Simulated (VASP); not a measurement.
# Cd16Te16O (a cell with a defect) in VASP: further runs

Cd16Te16O (a cell with a defect) is run at these levels: PBE; tasks: single point.

Program: VASP 6.6.1. These are calculated values, not measurements. Logs are shortened: lines on timing, memory, paths and dates and some standing lists are left out, and cuts for length are marked.

### Step 1. The cell of the first run

The cell holds a defect, 33 atoms: a = 11.356 Å, b = 11.356 Å, c = 11.356 Å, α = 109.47°, β = 109.47°, γ = 109.47°.

### Step 2. Single point, PBE

Input file INCAR:

```
SYSTEM = Cd16Te16O
ALGO     = Normal         ! electronic algorithm
EDIFF    = 1E-6           ! SCF threshold, eV
ENCUT    = 520            ! plane-wave cutoff, eV
GGA      = PE             ! functional
GGA_COMPAT= .FALSE.      
ISIF     = 2              ! what is computed and relaxed
ISMEAR   = -1             ! smearing method
LASPH    = .TRUE.         ! aspherical terms in the spheres
LCHARG   = .FALSE.        ! write CHGCAR
LREAL    = Auto         
LWAVE    = .FALSE.        ! write WAVECAR
NBANDS   = 169            ! bands
NELECT   = 296.0        
NELM     = 120            ! most SCF steps
PREC     = Accurate       ! precision mode
SIGMA    = 0.01           ! smearing width, eV
```

Input file KPOINTS:

```
Automatic mesh
0
Gamma
  1 1 1
  0.25 0.25 0.25
```

Input file POSCAR:

```
Cd16Te16O
1.0
   -6.5562488700      6.5562488700     -6.5562488700
    6.5562488700      6.5562488700      6.5562488700
    6.5562488700     -6.5562488700     -6.5562488700
Cd Te O
16 16 1
Direct
    0.0068538366     -0.0052642209      0.0002388198
   -0.0061852869      0.2440867413      0.7377882245
   -0.0062316866      0.4881748609      0.4936700358
    0.0068162594      0.7506191338      0.2443309153
    0.2562362310      0.0130132187      0.7561807524
    0.2378832630      0.2440355936      0.4936870882
    0.2562541409      0.5065281138      0.2626913363
    0.3016323004      0.7505201481      0.0001592582
    0.5003319531     -0.0052473824      0.5067561695
    0.5003521400      0.2570948999      0.2443563367
    0.5002909920      0.5519275124      0.0001664135
    0.5003147827      0.7505915492      0.8015314363
    0.6989408458     -0.0507816904      0.1988606756
    0.7444502405      0.2571007251      0.0002150678
    0.7627958824      0.5065778225      0.7562402005
    0.7444319554      0.7505722377      0.5067522952
    0.0003170822      0.0005970829      0.7502150698
   -0.0202505378      0.2300321612      0.4796390018
    0.0003285353      0.5006111592      0.2502146215
    0.0209535873      0.7506594388      0.0002797916
    0.2503124181      0.0005850538      0.5002512635
    0.2503474770      0.2506119675      0.2502438732
    0.2335896494      0.4838242202      0.0002315689
    0.2335656769      0.7505673000      0.7334544480
    0.5002835295      0.0172769991      0.2669256029
    0.5003582186      0.2711589497      0.0002560705
    0.5003138550      0.4838500925      0.7334593349
    0.5003512924      0.7506443606      0.5208133980
    0.7670592681      0.0173198583      0.0002329214
    0.7503498225      0.2506318158      0.7502364604
    0.7503126216      0.5005856746      0.5002764697
    0.7670123320      0.7505624353      0.2669351995
    0.5003003091      0.7505807836      0.0001752413
```

Potentials or basis: VASP PAW PBE potentials, release 64 (Cd, Te, O).

Launch:

```sh
$ cat potpaw_PBE.64/Cd/POTCAR potpaw_PBE.64/Te/POTCAR potpaw_PBE.64/O/POTCAR > POTCAR
$ mpirun -np 1 vasp_std > vasp.out
```

OUTCAR:

```text
SYSTEM = Cd16Te16O
   EDIFF = 1E-6
   ENCUT = 520
   GGA = PE
   ISIF = 2
   ISMEAR = -1
   LASPH = .TRUE.
   LREAL = Auto
   NELECT = 296.0
   NELM = 120
   PREC = Accurate

 ion  position               nearest neighbor table
   1  0.007  0.995  0.000-  29 2.82  20 2.83  22 2.84  17 2.84
   2  0.994  0.244  0.738-  23 2.82  18 2.83  30 2.84  17 2.84
   3  0.994  0.488  0.494-  24 2.82  18 2.83  19 2.84  31 2.84
   4  0.007  0.751  0.244-  32 2.82  20 2.83  21 2.84  19 2.84
   5  0.256  0.013  0.756-  24 2.82  26 2.83  17 2.84  21 2.84
   6  0.238  0.244  0.494-  27 2.82  18 2.83  21 2.84  22 2.84
   7  0.256  0.507  0.263-  23 2.82  28 2.83  19 2.84  22 2.84
   8  0.302  0.751  0.000-  33 2.26  24 2.87  23 2.87  25 2.87  20 3.19  11 3.68  13 3.68  12 3.68

   9  0.500  0.995  0.507-  25 2.82  28 2.83  30 2.84  21 2.84
  10  0.500  0.257  0.244-  25 2.82  26 2.83  31 2.84  22 2.84
  11  0.500  0.552  0.000-  33 2.26  27 2.87  23 2.87  32 2.87  26 3.19   8 3.68  13 3.68  12 3.68

  12  0.500  0.751  0.802-  33 2.26  24 2.87  29 2.87  27 2.87  28 3.19  11 3.68   8 3.68  13 3.68

  13  0.699  0.949  0.199-  33 2.26  25 2.87  32 2.87  29 2.87  18 3.19  11 3.68   8 3.68  12 3.68

  14  0.744  0.257  0.000-  29 2.82  26 2.83  30 2.84  19 2.84
  15  0.763  0.507  0.756-  27 2.82  20 2.83  30 2.84  31 2.84
  16  0.744  0.751  0.507-  32 2.82  28 2.83  31 2.84  17 2.84
  17  0.000  0.001  0.750-  16 2.84   5 2.84   1 2.84   2 2.84
  18  0.980  0.230  0.480-   2 2.83   6 2.83   3 2.83  13 3.19
  19  0.000  0.501  0.250-   3 2.84  14 2.84   7 2.84   4 2.84
[... 12 lines left out ...]
  32  0.767  0.751  0.267-   4 2.82  16 2.82  13 2.87  11 2.87
  33  0.500  0.751  0.000-   8 2.26  11 2.26  12 2.26  13 2.26

  LATTYP: Found a body centered cubic cell.
 ALAT       =    13.1124977400

  Lattice vectors:

 A1 = (  -6.5562488700,   6.5562488700,  -6.5562488700)
 A2 = (   6.5562488700,   6.5562488700,   6.5562488700)
 A3 = (   6.5562488700,  -6.5562488700,  -6.5562488700)

Analysis of symmetry for initial positions (statically):
=====================================================================
 Subroutine PRICEL returns:
 Original cell was already a primitive cell.

 Routine SETGRP: Setting up the symmetry group for a
 body centered cubic supercell.

 Subroutine GETGRP returns: Found  1 space group operations
 (whereof  1 operations were pure point group operations)
 out of a pool of 48 trial point group operations.

The static configuration has the point symmetry C_1 .

Analysis of symmetry for dynamics (positions and initial velocities):
=====================================================================
 Subroutine PRICEL returns:
 Original cell was already a primitive cell.

 Routine SETGRP: Setting up the symmetry group for a
 body centered cubic supercell.

 Subroutine GETGRP returns: Found  1 space group operations
 (whereof  1 operations were pure point group operations)
 out of a pool of 48 trial point group operations.

The dynamic configuration has the point symmetry C_1 .

 Subroutine INISYM returns: Found  1 space group operations
 (whereof  1 operations are pure point group operations),
 and found     1 'primitive' translations

----------------------------------------------------------------------------------------

                                     Primitive cell

  volume of cell :    1127.2657

  direct lattice vectors                    reciprocal lattice vectors
    -6.556248870  6.556248870 -6.556248870     0.000000000  0.076263121 -0.076263121
     6.556248870  6.556248870  6.556248870     0.076263121  0.076263121  0.000000000
     6.556248870 -6.556248870 -6.556248870     0.076263121  0.000000000 -0.076263121

  length of vectors
    11.355756150 11.355756150 11.355756150     0.107852340  0.107852340  0.107852340

  position of ions in fractional coordinates (direct lattice)
     0.006853837  0.994735779  0.000238820
     0.993814713  0.244086741  0.737788225
     0.993768313  0.488174861  0.493670036
     0.006816259  0.750619134  0.244330915
     0.256236231  0.013013219  0.756180752
     0.237883263  0.244035594  0.493687088
[... 25 lines left out ...]
     0.767012332  0.750562435  0.266935199
     0.500300309  0.750580784  0.000175241

  ion indices of the primitive-cell ions
   primitive index   ion index
                 1           1
                 2           2
                 3           3
                 4           4
                 5           5
                 6           6
[... 25 lines left out ...]
                32          32
                33          33

----------------------------------------------------------------------------------------

 KPOINTS: Automatic mesh

Automatic generation of k-mesh.
 Grid dimensions read from file:
 generate k-points for:    1    1    1

 Generating k-lattice:

  Cartesian coordinates                     Fractional coordinates (reciprocal lattice)
     0.000000000  0.076263121 -0.076263121     1.000000000  0.000000000  0.000000000
     0.076263121  0.076263121  0.000000000     0.000000000  1.000000000  0.000000000
     0.076263121  0.000000000 -0.076263121     0.000000000  0.000000000  1.000000000

  Length of vectors
     0.107852340  0.107852340  0.107852340

  Shift w.r.t. Gamma in fractional coordinates (k-lattice)
     0.250000000  0.250000000  0.250000000

 Subroutine IBZKPT returns following result:
 ===========================================

 Found      1 irreducible k-points:

 Following reciprocal coordinates:
            Coordinates               Weight
  0.250000  0.250000  0.250000      2.000000
   k-points           NKPTS =      1   k-points in BZ     NKDIM =      1   number of bands    NBANDS=    169
   number of dos      NEDOS =    301   number of ions     NIONS =     33
   total plane-waves  NPLWV = 592704
   dimension x,y,z NGX =    84 NGY =   84 NGZ =   84
   dimension x,y,z NGXF=   168 NGYF=  168 NGZF=  168
   ions per type =              16  16   1
   NGX,Y,Z   is equivalent  to a cutoff of  12.30, 12.30, 12.30 a.u.
   NGXF,Y,Z  is equivalent  to a cutoff of  24.59, 24.59, 24.59 a.u.
 SYSTEM =  Cd16Te16O
   PREC   = accura    normal or accurate (medium, high low for compatibility)
   ISTART =      0    job   : 0-new  1-cont  2-samecut
   ICHARG =      2    charge: 1-file 2-atom 10-const
   ISPIN  =      1    spin polarized calculation?
   LNONCOLLINEAR =      F non collinear calculations
   LSORBIT =      F    spin-orbit coupling
   LASPH  =      T    aspherical Exc in radial PAW
   ENCUT  =  520.0 eV  38.22 Ry    6.18 a.u.  21.11 21.11 21.11*2*pi/ulx,y,z
   NELM   =    120;   NELMIN=  2; NELMDL= -5     # of ELM steps
   EDIFF  = 0.1E-05   stopping-criterion for ELM
   LREAL  =      T    real-space projection
   EDIFFG = 0.1E-04   stopping-criterion for IOM
   NSW    =      0    number of steps for IOM
   IBRION =     -1    ionic relax: 0-MD 1-quasi-New 2-CG
   NFREE  =      0    steps in history (QN), initial steepest desc. (CG)
   ISIF   =      2    stress and relaxation
   ISYM   =      2    0-nonsym 1-usesym 2-fastsym
   POTIM  = 0.5000    time-step for ionic-motion
   TEBEG  =    0.0;   TEEND  =   0.0 temperature during run
   PSTRESS=    0.0 pullay stress
   NELECT =     296.0000    total number of electrons
   NUPDOWN=      -1.0000    fix difference up-down
   EMIN   =  10.00;   EMAX   =-10.00  energy-range for DOS
   EFERMI =   0.00;   METHOD = LEGACY
   ISMEAR =    -1;   SIGMA  =   0.01  broadening in eV -4-tet -1-fermi 0-gaus
   EFERMI_NEDOS =   21; number of points for ismear=-14 and -15
   IALGO  =     38    algorithm
   IMIX   =      4    mixing-type and parameters
     AMIX     =   0.40;   BMIX     =  1.00
     AMIX_MAG =   1.60;   BMIX_MAG =  1.00
  volume/ion in A,a.u.               =      34.16       230.52
  Fermi-wavevector in a.u.,A,eV,Ry     =   1.048327  1.981050 14.952651  1.098989
  Thomas-Fermi vector in A             =   2.183244
   LORBIT       =      0    0 simple, 1 ext, 2 COOP (PROOUT), +10 PAW based schemes
   GGA     = PE    functional components
   LHFCALC =     F    Hartree Fock is set to
   AEXX    =    0.0000 exact exchange contribution
   IVDW    =     0    specifies the selected vdW correction
   LEPSILON=     F    determine dielectric tensor
   LRPA    =     F    only Hartree local field effects (RPA)
 non-spin polarized calculation
  energy-cutoff  :      520.00
  volume of cell :     1127.27
 maximum number of plane-waves:     30284
 NGX is ok and might be reduce to    84
   NGX = 43   NGY = 43   NGZ = 43

 number of electron     296.0000082 magnetization

 Free energy of the ion-electron system (eV)
  ---------------------------------------------------
  ext. energy  EPLUGINS =         0.00000000
  ---------------------------------------------------
  free energy    TOTEN  =       -75.77906553 eV

  energy without entropy =      -75.77906553  energy(sigma->0) =      -75.77906553

 E-fermi :   2.2228     XC(G=0):  -8.5304

 val. band max:        1.9616300637   @ k =   0.2500   0.2500   0.2500
 cond. band min:       4.0467827589   @ k =   0.2500   0.2500   0.2500
 fundamental gap:      2.0851526952
 Fermi energy:         2.2227925823

 k-point     1 :       0.2500    0.2500    0.2500
  band No.  band energies     occupation
      1     -14.2514      2.00000
      2      -8.7252      2.00000
      3      -8.7251      2.00000
      4      -8.7251      2.00000
      5      -8.5820      2.00000
      6      -8.5359      2.00000
[... 152 lines left out ...]
    159       4.9960      0.00000
    160       4.9960      0.00000
 [bands above 160 left out]

------------------------ aborting loop because EDIFF is reached ----------------------------------------

  FORCE on cell =-STRESS in cart. coord.  units (eV):
  Direction    XX          YY          ZZ          XY          YZ          ZX
  --------------------------------------------------------------------------------------
  -------------------------------------------------------------------------------------
  Total       26.6546624     26.6351575     26.6591245     -0.0154212     -0.0048698     -0.0054350
  in kB       37.8841446     37.8564223     37.8904865     -0.0219181     -0.0069214     -0.0077247
  external PRESSURE =      37.8770178 kB  Pullay stress =       0.0000000 kB

 VOLUME and BASIS-vectors are now :
 -----------------------------------------------------------------------------
  energy-cutoff  :      520.00
  volume of cell :     1127.27
      direct lattice vectors                 reciprocal lattice vectors
    -6.556248870  6.556248870 -6.556248870     0.000000000  0.076263121 -0.076263121
     6.556248870  6.556248870  6.556248870     0.076263121  0.076263121  0.000000000
     6.556248870 -6.556248870 -6.556248870     0.076263121  0.000000000 -0.076263121

 POSITION                                       TOTAL-FORCE (eV/Angst)
 -----------------------------------------------------------------------------------
      6.47837      6.56511      6.47523         0.001779     -0.001798      0.004276
     -0.07828      3.27887     -9.75253         0.002090     -0.005094     -0.005383
     -0.07817      6.47936     -6.55142         0.002064      0.000901      0.001196
      6.47845      3.36404      3.27466         0.001755     -0.008285     -0.002891
      3.36308     -3.19244     -6.55234        -0.007163     -0.007346      0.002424
      3.27707     -0.07716     -3.19640        -0.003577      0.001415     -0.005364
[... 25 lines left out ...]
      1.64224      8.19950     -1.85794        -0.001596     -0.002860     -0.010449
      1.64205      8.19994      1.63975        -0.002422     -0.004276     -0.000442
 -----------------------------------------------------------------------------------
    total drift:                                0.057846      0.077770      0.006120

  FREE ENERGIE OF THE ION-ELECTRON SYSTEM (eV)
  ---------------------------------------------------
  free  energy   TOTEN  =       -75.7790655266 eV

  energy  without entropy=      -75.7790655266  energy(sigma->0) =      -75.77906553
```

Run time: 8.7 min. Hardware: 1 thread of Oxide Virtual Turin-like, shared host; peak memory 1.1 GiB.

What came out:

```yaml
Free_energy: -75.7791 eV
Largest_force: 0.070 eV/Å
```

Forces on the atoms (eV/Å):
```
Cd   0.002 -0.002  0.004
Cd   0.002 -0.005 -0.005
Cd   0.002  0.001  0.001
Cd   0.002 -0.008 -0.003
Cd  -0.007 -0.007  0.002
Cd  -0.004  0.001 -0.005
Cd  -0.008 -0.005  0.005
Cd   0.038 -0.040  0.038
Cd  -0.002  0.000  0.004
Cd   0.000 -0.008 -0.004
Cd  -0.040 -0.040 -0.040
Cd  -0.040  0.037  0.038
Cd   0.037  0.037 -0.039
Cd  -0.006 -0.001 -0.005
Cd  -0.005 -0.008  0.005
Cd  -0.008  0.001 -0.002
Te   0.008  0.011  0.002
Te   0.000  0.000 -0.001
Te   0.008  0.012  0.002
Te   0.001 -0.001  0.002
Te   0.008  0.011  0.001
Te   0.008  0.011  0.000
Te  -0.002 -0.008  0.000
Te  -0.001 -0.003  0.010
Te   0.012 -0.004  0.000
Te  -0.004 -0.005 -0.004
Te  -0.008 -0.003  0.001
Te  -0.001  0.000  0.002
Te  -0.003  0.010  0.000
Te   0.007  0.011  0.001
Te   0.008  0.012  0.000
Te  -0.002 -0.003 -0.010
O   -0.002 -0.004  0.000
```

Caveat: the k points lie up to 0.68 Å⁻¹ apart; the cell carries a net charge on a neutralising background, which shifts energy and pressure; the cell is charged against a uniform background, so pressure and absolute levels hang on convention; spin-orbit coupling is left out, which moves the levels of the heavy elements.

### Step 3. Single point, PBE

Input file INCAR:

```
SYSTEM = Cd16Te16O
PREC = Accurate ; ENCUT = 520
EDIFF = 1E-6 ; ISMEAR = -1
SIGMA = 0.01 ; LREAL = Auto
LASPH = .TRUE. ; NELM = 120
ALGO = Normal ; ISIF = 2
LWAVE = .FALSE. ; LCHARG = .FALSE.
GGA = PE ; NBANDS = 169
GGA_COMPAT = .FALSE.
```

KPOINTS is that of step 2.

Input file POSCAR:

```
Cd16Te16O
1.0
   -6.5562488700      6.5562488700     -6.5562488700
    6.5562488700      6.5562488700      6.5562488700
    6.5562488700     -6.5562488700     -6.5562488700
Cd Te O
16 16 1
Direct
    0.0085029349     -0.0051503564     -0.0002078679
   -0.0082699665      0.2415401348      0.7363776892
   -0.0081791656      0.4865527549      0.4915433442
    0.0086080641      0.7500585901      0.2448552672
    0.2553769413      0.0135192070      0.7550702991
    0.2368163098      0.2416199448      0.4914352151
    0.2553426690      0.5050861356      0.2633642314
    0.2986536175      0.7499684204      0.0000327928
    0.5002272746     -0.0050731322      0.5083337907
    0.5002386057      0.2583962269      0.2446666749
    0.5002650529      0.5485362493     -0.0001104112
    0.5001888486      0.7501837381      0.7984621510
    0.7018167260     -0.0482014301      0.2015649669
    0.7452741246      0.2585443272     -0.0000879857
    0.7635432021      0.5051871489      0.7549174031
    0.7449865811      0.7500070896      0.5081339779
    0.0001672039     -0.0000766332      0.7498050520
   -0.0204346894      0.2293162234      0.4792016804
    0.0003087505      0.5000919148      0.2500114640
    0.0208197334      0.7499668538     -0.0000823484
    0.2502486365      0.0000544396      0.4999630396
    0.2501936933      0.2499297138      0.2497793218
    0.2344969487      0.4842167197     -0.0001482311
    0.2344442770      0.7500328181      0.7343340354
    0.5001466381      0.0157872746      0.2656552382
    0.5003235950      0.2708155335     -0.0001378616
    0.5001296243      0.4844529310      0.7341396207
    0.5001808375      0.7500345854      0.5206321121
    0.7659555077      0.0158404566     -0.0000883975
    0.7501904175      0.2501067095      0.7498376344
    0.7501973128      0.5000456050      0.4998297820
    0.7659667605      0.7501790438      0.2656376986
    0.5003296193      0.7502223620      0.0001167190
```

Potentials or basis: VASP PAW PBE potentials, release 64 (Cd, Te, O).

Launch:

```sh
$ cat potpaw_PBE.64/Cd/POTCAR potpaw_PBE.64/Te/POTCAR potpaw_PBE.64/O/POTCAR > POTCAR
$ mpirun -np 1 vasp_std > vasp.out
```

Wall time 8.1 min (1 thread of Oxide Virtual Turin-like, shared host); peak memory 1.1 GiB.

It converged, with:

```yaml
Free_energy: -79.6145 eV
Pressure: 1.4 GPa
Largest_force: 0.072 eV/Å
Band_gap_on_the_k_mesh: zero (filled and empty bands touch)
```

Forces on the atoms (eV/Å):
```
Cd   0.003 -0.005  0.001
Cd   0.003  0.001 -0.001
Cd   0.002 -0.002 -0.003
Cd   0.003 -0.003  0.002
Cd   0.002 -0.003 -0.002
Cd   0.006 -0.003  0.000
Cd   0.001  0.000  0.002
Cd   0.042 -0.041  0.041
Cd   0.000 -0.001  0.002
Cd   0.002 -0.004 -0.001
Cd  -0.037 -0.042 -0.039
Cd  -0.037  0.038  0.040
Cd   0.041  0.039 -0.039
Cd   0.002 -0.005  0.000
Cd   0.003 -0.003  0.000
Cd   0.001 -0.002  0.001
Te  -0.012  0.008 -0.002
Te   0.001 -0.001  0.003
Te  -0.007  0.014 -0.007
Te   0.001  0.000  0.002
Te  -0.008  0.011 -0.007
Te  -0.011  0.010 -0.003
Te   0.001 -0.009  0.000
Te   0.002 -0.003  0.006
Te   0.007 -0.001  0.000
Te   0.001 -0.001  0.002
Te  -0.003 -0.003  0.000
Te   0.002 -0.003 -0.001
Te   0.001  0.000 -0.001
Te  -0.005  0.014  0.003
Te  -0.008  0.011  0.003
Te   0.001 -0.002 -0.004
O    0.000 -0.006  0.002
```

Levels at points of the mesh, in eV from the Fermi level:
```tsv
k point	band 144	band 145	band 146	band 147	band 148	band 149	band 150	band 151	band 152	band 153
(0.25, 0.25, 0.25)	-0.14	-0.14	-0.01	-0.01	-0.01	2.22	2.22	2.22	2.39	3.08
```

Caveat: the k points lie up to 0.68 Å⁻¹ apart; spin-orbit coupling is left out, which moves the levels of the heavy elements.

(Continued in part 2 of 2.)

The gap in the log of VASP goes by the Fermi energy; the results here count the filled bands.